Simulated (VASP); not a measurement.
# GaBi in VASP: notebook, part 2 of 2

VASP 6.6.1.

## (3) Work function, BLYP

The input, INCAR:

```
SYSTEM = GaBi
PREC = Accurate
ENCUT = 520
EDIFF = 1E-7
ISMEAR = -1
SIGMA = 0.05
LREAL = .FALSE.
LASPH = .TRUE.
NELM = 60
ALGO = Fast
ISIF = 2
LWAVE = .FALSE.
LCHARG = .TRUE.
LDIPOL = .TRUE.
IDIPOL = 3
DIPOL = 0.5 0.5 0.500
GGA = B5
ALDAX = 1.0
AGGAX = 1.0
AGGAC = 1.0
ALDAC = 0.0
LELF = .TRUE.
LVHAR = .TRUE.
LVACPOTAV = .TRUE.
```

The input, KPOINTS:

```
regular mesh
0
G
  5 5 1
  0 0 0
```

The input, POSCAR:

```
GaBi
1.0
    4.5009669468      0.0000000000      0.0000000000
   -2.2504834734      3.8979517175      0.0000000000
    0.0000000000      0.0000000000     23.2688042766
Bi Ga
3 3
Direct
    0.3333333333      0.6666666667      0.3223199573
    0.6666666667      0.3333333333      0.4802577730
    0.0000000000      0.0000000000      0.6381955888
    0.6666666667      0.3333333333      0.3618044112
    0.0000000000      0.0000000000      0.5197422270
    0.3333333333      0.6666666667      0.6776800427
```

Potentials or basis: VASP PAW PBE potentials, release 64 (Bi_d, Ga_d).

On the command line:

```bash
cat potpaw_PBE.64/Bi_d/POTCAR potpaw_PBE.64/Ga_d/POTCAR > POTCAR
mpirun -np 1 vasp_std > vasp.out
```

OUTCAR:

```text
SYSTEM = GaBi
   PREC = Accurate
   ENCUT = 520
   EDIFF = 1E-7
   ISMEAR = -1
   LREAL = .FALSE.
   LASPH = .TRUE.
   NELM = 60
   ISIF = 2
   GGA = B5

 ion  position               nearest neighbor table
   1  0.333  0.667  0.322-   4 2.76   4 2.76   4 2.76
   2  0.667  0.333  0.480-   4 2.76   5 2.76   5 2.76   5 2.76
   3  0.000  0.000  0.638-   6 2.76   5 2.76   6 2.76   6 2.76
   4  0.667  0.333  0.362-   1 2.76   1 2.76   2 2.76   1 2.76
   5  0.000  0.000  0.520-   3 2.76   2 2.76   2 2.76   2 2.76
   6  0.333  0.667  0.678-   3 2.76   3 2.76   3 2.76

  LATTYP: Found a hexagonal cell.
 ALAT       =     4.5009669468
 C/A-ratio  =     5.1697345374

  Lattice vectors:

 A1 = (   4.5009669468,   0.0000000000,   0.0000000000)
 A2 = (  -2.2504834734,   3.8979517175,   0.0000000000)
 A3 = (   0.0000000000,   0.0000000000,  23.2688042766)

Analysis of symmetry for initial positions (statically):
=====================================================================
 Subroutine PRICEL returns:
 Original cell was already a primitive cell.

 Routine SETGRP: Setting up the symmetry group for a
 hexagonal supercell.

 Subroutine GETGRP returns: Found  6 space group operations
 (whereof  6 operations were pure point group operations)
 out of a pool of 24 trial point group operations.

The static configuration has the point symmetry C_3v.

Analysis of symmetry for dynamics (positions and initial velocities):
=====================================================================
 Subroutine PRICEL returns:
 Original cell was already a primitive cell.

 Routine SETGRP: Setting up the symmetry group for a
 hexagonal supercell.

 Subroutine GETGRP returns: Found  6 space group operations
 (whereof  6 operations were pure point group operations)
 out of a pool of 24 trial point group operations.

The dynamic configuration has the point symmetry C_3v.

 Subroutine INISYM returns: Found  6 space group operations
 (whereof  6 operations are pure point group operations),
 and found     1 'primitive' translations

----------------------------------------------------------------------------------------

                                     Primitive cell

  volume of cell :     408.2407

  direct lattice vectors                    reciprocal lattice vectors
     4.500966947  0.000000000  0.000000000     0.222174482  0.128272497  0.000000000
    -2.250483473  3.897951717  0.000000000     0.000000000  0.256544994  0.000000000
     0.000000000  0.000000000 23.268804277     0.000000000  0.000000000  0.042975994

  length of vectors
     4.500966947  4.500966947 23.268804277     0.256544994  0.256544994  0.042975994

  position of ions in fractional coordinates (direct lattice)
     0.333333333  0.666666667  0.322319957
     0.666666667  0.333333333  0.480257773
     0.000000000  0.000000000  0.638195589
     0.666666667  0.333333333  0.361804411
     0.000000000  0.000000000  0.519742227
     0.333333333  0.666666667  0.677680043

  ion indices of the primitive-cell ions
   primitive index   ion index
                 1           1
                 2           2
[... 33 lines left out ...]
  0.000000  0.000000  0.000000      1.000000
  0.200000  0.000000  0.000000      6.000000
  0.400000 -0.000000  0.000000      6.000000
  0.200000  0.200000  0.000000      6.000000
  0.400000  0.200000  0.000000      6.000000
   k-points           NKPTS =      5   k-points in BZ     NKDIM =      5   number of bands    NBANDS=     50
   number of dos      NEDOS =    301   number of ions     NIONS =      6
   total plane-waves  NPLWV = 233280
   dimension x,y,z NGX =    36 NGY =   36 NGZ =  180
   dimension x,y,z NGXF=    72 NGYF=   72 NGZF=  360
   ions per type =               3   3
   NGX,Y,Z   is equivalent  to a cutoff of  13.30, 13.30, 12.86 a.u.
   NGXF,Y,Z  is equivalent  to a cutoff of  26.59, 26.59, 25.72 a.u.
 SYSTEM =  GaBi
   PREC   = accura    normal or accurate (medium, high low for compatibility)
   ISTART =      0    job   : 0-new  1-cont  2-samecut
   ICHARG =      2    charge: 1-file 2-atom 10-const
   ISPIN  =      1    spin polarized calculation?
   LNONCOLLINEAR =      F non collinear calculations
   LSORBIT =      F    spin-orbit coupling
   LASPH  =      T    aspherical Exc in radial PAW
   ENCUT  =  520.0 eV  38.22 Ry    6.18 a.u.   8.37  8.37 43.26*2*pi/ulx,y,z
   NELM   =     60;   NELMIN=  2; NELMDL= -5     # of ELM steps
   EDIFF  = 0.1E-06   stopping-criterion for ELM
   LREAL  =      F    real-space projection
   EDIFFG = 0.1E-05   stopping-criterion for IOM
   NSW    =      0    number of steps for IOM
   IBRION =     -1    ionic relax: 0-MD 1-quasi-New 2-CG
   NFREE  =      0    steps in history (QN), initial steepest desc. (CG)
   ISIF   =      2    stress and relaxation
   ISYM   =      2    0-nonsym 1-usesym 2-fastsym
   POTIM  = 0.5000    time-step for ionic-motion
   TEBEG  =    0.0;   TEEND  =   0.0 temperature during run
   PSTRESS=    0.0 pullay stress
   NELECT =      84.0000    total number of electrons
   NUPDOWN=      -1.0000    fix difference up-down
   EMIN   =  10.00;   EMAX   =-10.00  energy-range for DOS
   EFERMI =   0.00;   METHOD = LEGACY
   ISMEAR =    -1;   SIGMA  =   0.05  broadening in eV -4-tet -1-fermi 0-gaus
   EFERMI_NEDOS =   21; number of points for ismear=-14 and -15
   IALGO  =     68    algorithm
   IMIX   =      4    mixing-type and parameters
     AMIX     =   0.40;   BMIX     =  1.00
     AMIX_MAG =   1.60;   BMIX_MAG =  1.00
  volume/ion in A,a.u.               =      68.04       459.16
  Fermi-wavevector in a.u.,A,eV,Ry     =   0.966487  1.826395 12.709151  0.934096
  Thomas-Fermi vector in A             =   2.096292
   LORBIT       =      0    0 simple, 1 ext, 2 COOP (PROOUT), +10 PAW based schemes
   GGA     = B5    functional components
   LHFCALC =     F    Hartree Fock is set to
   AEXX    =    0.0000 exact exchange contribution
   IVDW    =     0    specifies the selected vdW correction
   LEPSILON=     F    determine dielectric tensor
   LRPA    =     F    only Hartree local field effects (RPA)
 non-spin polarized calculation
 RMM-DIIS sequential band-by-band and
  energy-cutoff  :      520.00
  volume of cell :      408.24
 maximum number of plane-waves:     11085
 NGX is ok and might be reduce to    36
   NGX = 17   NGY = 17   NGZ = 87

 dipolmoment           0.000000      0.000000      0.010149 electrons x Angstroem

 number of electron      84.0000002 magnetization

 dipolmoment           0.000000      0.000000     -0.103207 electrons x Angstroem

 Free energy of the ion-electron system (eV)
  ---------------------------------------------------
  ext. energy  EPLUGINS =         0.00000000
  ---------------------------------------------------
  free energy    TOTEN  =       -15.68758389 eV

  energy without entropy =      -15.66466624  energy(sigma->0) =      -15.67612507

 E-fermi :   0.1532     XC(G=0):  -4.4813

 val. band max:        0.0604771401   @ k =   0.0000   0.0000   0.0000
 cond. band min:       0.2207211419   @ k =   0.4000   0.2000   0.0000
 fundamental gap:      0.1602440017
 Fermi energy:         0.1532185895

 k-point     1 :       0.0000    0.0000    0.0000
  band No.  band energies     occupation
      1     -22.4877      2.00000
      2     -22.4495      2.00000
      3     -22.4495      2.00000
      4     -22.4168      2.00000
      5     -22.4168      2.00000
      6     -22.2416      2.00000
[... 254 lines left out ...]
     49       4.4767      0.00000
     50       4.5336      0.00000

------------------------ aborting loop because EDIFF is reached ----------------------------------------

  FORCE on cell =-STRESS in cart. coord.  units (eV):
  Direction    XX          YY          ZZ          XY          YZ          ZX
  --------------------------------------------------------------------------------------
  -------------------------------------------------------------------------------------
  Total        4.8678708      4.8678708      4.7845867      0.0000000      0.0000000      0.0000000
  in kB       19.1043946     19.1043946     18.7775389      0.0000000      0.0000000      0.0000000
  external PRESSURE =      18.9954427 kB  Pullay stress =       0.0000000 kB

 VOLUME and BASIS-vectors are now :
 -----------------------------------------------------------------------------
  energy-cutoff  :      520.00
  volume of cell :      408.24
      direct lattice vectors                 reciprocal lattice vectors
     4.500966947  0.000000000  0.000000000     0.222174482  0.128272497  0.000000000
    -2.250483473  3.897951717  0.000000000     0.000000000  0.256544994  0.000000000
     0.000000000  0.000000000 23.268804277     0.000000000  0.000000000  0.042975994

 POSITION                                       TOTAL-FORCE (eV/Angst)
 -----------------------------------------------------------------------------------
     -0.00000      2.59863      7.50000         0.000000     -0.000000     -0.513346
      2.25048      1.29932     11.17502        -0.000000      0.000000      0.388721
      0.00000      0.00000     14.85005         0.000000     -0.000000      0.821907
      2.25048      1.29932      8.41876         0.000000     -0.000000     -0.213781
      0.00000      0.00000     12.09378        -0.000000     -0.000000     -0.433967
     -0.00000      2.59863     15.76880         0.000000     -0.000000     -0.049535
 -----------------------------------------------------------------------------------
    total drift:                               -0.000001      0.000000      0.000009

  FREE ENERGIE OF THE ION-ELECTRON SYSTEM (eV)
  ---------------------------------------------------
  free  energy   TOTEN  =       -15.6875838877 eV

  energy  without entropy=      -15.6646662426  energy(sigma->0) =      -15.67612507

 vacuum level on the upper side and lower side of the slab         3.557         4.621
```

It took 13 min on 1 thread of AMD EPYC 7R13 (Zen 3), shared host; peak memory 0.51 GiB.

What came out:

```yaml
Free_energy: -15.6876 eV
Largest_force: 0.822 eV/Å
Band_gap_on_the_k_mesh: none (metal or under the smearing width)
Work_function_of_the_upper_face: 3.40 eV
Work_function_of_the_lower_face: 4.47 eV
```

Forces on the atoms (eV/Å):
```
Bi   0.000  0.000 -0.513
Bi   0.000  0.000  0.389
Bi   0.000  0.000  0.822
Ga   0.000  0.000 -0.214
Ga   0.000  0.000 -0.434
Ga   0.000  0.000 -0.050
```

Caveat: the PAW data sets were made with another functional, which shifts forces and pressure a little; spin-orbit coupling is left out, which moves the levels of the heavy elements.

## (4) Work function, PW91

INCAR, as its differences from that of step 3:

```diff
@@ -16,7 +16,3 @@
 DIPOL = 0.5 0.5 0.500
-GGA = B5
-ALDAX = 1.0
-AGGAX = 1.0
-AGGAC = 1.0
-ALDAC = 0.0
+GGA = 91
 LELF = .TRUE.
```

KPOINTS is that of step 3.

POSCAR is that of step 3.

Potentials or basis: VASP PAW PBE potentials, release 64 (Bi_d, Ga_d).

On the command line:

```bash
cat potpaw_PBE.64/Bi_d/POTCAR potpaw_PBE.64/Ga_d/POTCAR > POTCAR
mpirun -np 1 vasp_std > vasp.out
```

OUTCAR:

```text
SYSTEM = GaBi
   PREC = Accurate
   ENCUT = 520
   EDIFF = 1E-7
   ISMEAR = -1
   LREAL = .FALSE.
   LASPH = .TRUE.
   NELM = 60
   ISIF = 2
   GGA = 91

 ion  position               nearest neighbor table
   1  0.333  0.667  0.322-   4 2.76   4 2.76   4 2.76
   2  0.667  0.333  0.480-   4 2.76   5 2.76   5 2.76   5 2.76
   3  0.000  0.000  0.638-   6 2.76   5 2.76   6 2.76   6 2.76
   4  0.667  0.333  0.362-   1 2.76   1 2.76   2 2.76   1 2.76
   5  0.000  0.000  0.520-   3 2.76   2 2.76   2 2.76   2 2.76
   6  0.333  0.667  0.678-   3 2.76   3 2.76   3 2.76

[... 456 lines left out ...]
  Total        1.5860854      1.5860854      2.3528685      0.0000000     -0.0000000     -0.0000000
  in kB        6.2247341      6.2247341      9.2340428      0.0000000     -0.0000000     -0.0000000
  external PRESSURE =       7.2278370 kB  Pullay stress =       0.0000000 kB

 VOLUME and BASIS-vectors are now :
 -----------------------------------------------------------------------------
  energy-cutoff  :      520.00
  volume of cell :      408.24
      direct lattice vectors                 reciprocal lattice vectors
     4.500966947  0.000000000  0.000000000     0.222174482  0.128272497  0.000000000
    -2.250483473  3.897951717  0.000000000     0.000000000  0.256544994  0.000000000
     0.000000000  0.000000000 23.268804277     0.000000000  0.000000000  0.042975994

 POSITION                                       TOTAL-FORCE (eV/Angst)
 -----------------------------------------------------------------------------------
     -0.00000      2.59863      7.50000         0.000000      0.000000     -0.255501
      2.25048      1.29932     11.17502        -0.000000     -0.000000      0.384542
      0.00000      0.00000     14.85005         0.000000     -0.000000      0.739530
      2.25048      1.29932      8.41876         0.000000      0.000000     -0.153940
      0.00000      0.00000     12.09378        -0.000000      0.000000     -0.433316
     -0.00000      2.59863     15.76880         0.000000      0.000000     -0.281315
 -----------------------------------------------------------------------------------
    total drift:                               -0.000002      0.000001      0.002404

  FREE ENERGIE OF THE ION-ELECTRON SYSTEM (eV)
  ---------------------------------------------------
  free  energy   TOTEN  =       -19.2278677868 eV

  energy  without entropy=      -19.2061967660  energy(sigma->0) =      -19.21703228

 vacuum level on the upper side and lower side of the slab         3.481         4.532
```

stdout:

```text
POSCAR found type information on POSCAR BiGa
 POSCAR found :  2 types and       6 ions
 scaLAPACK will be used
 -----------------------------------------------------------------------------
[... 24 lines left out ...]
|     Did not find any points to average over, which means that no vacuum     |
|     field-free region was found. Please increase the size of  your cell     |
|     in the dimension of the dipole correction to obtain accurate            |
|     workfunction values.                                                    |
|                                                                             |
 -----------------------------------------------------------------------------
```

It took 6.8 min on 1 thread of AMD EPYC 7R13 (Zen 3), shared host; peak memory 0.51 GiB.

What came out:

```yaml
Free_energy: -19.2279 eV
Largest_force: 0.740 eV/Å
Band_gap_on_the_k_mesh: none (metal or under the smearing width)
Work_function_of_the_upper_face: 3.68 eV
Work_function_of_the_lower_face: 4.73 eV
```

Forces in eV/Å, atoms in the order of the input:
```
Bi   0.000  0.000 -0.256
Bi   0.000  0.000  0.385
Bi   0.000  0.000  0.740
Ga   0.000  0.000 -0.154
Ga   0.000  0.000 -0.433
Ga   0.000  0.000 -0.281
```

Levels at points of the mesh, in eV from the Fermi level:
| k point | band 39 | band 40 | band 41 | band 42 | band 43 | band 44 | band 45 | band 46 |
| --- | --- | --- | --- | --- | --- | --- | --- | --- |
| (0.00, 0.00, 0.00) | -0.29 | -0.29 | -0.10 | 0.29 | 0.30 | 0.36 | 0.55 | 1.37 |

Caveat: the PAW data sets were made with another functional, which shifts forces and pressure a little; spin-orbit coupling is left out, which moves the levels of the heavy elements.

## (5) The runs side by side

| level | gap on the mesh (eV) | largest force (eV/Å) | work function (eV) |
| --- | --- | --- | --- |
| revPBE | none | 0.76 | 3.50 |
| BLYP | none | 0.82 | 3.40 |
| PW91 | none | 0.74 | 3.68 |

Alike in all rows: task work function; potentials or basis VASP PAW PBE potentials, release 64 (Bi_d, Ga_d); no spin polarisation; cell as given; k mesh 5 × 5 × 1; cutoff (eV) 520; smearing fermi-dirac 0.05 eV.

Every run on the cell as given and a fine mesh finds a metal.

Caveats: the PAW data sets were made with another functional, which shifts forces and pressure a little; spin-orbit coupling is left out, which moves the levels of the heavy elements.

Absolute energies hang on the potentials; compare differences alone.
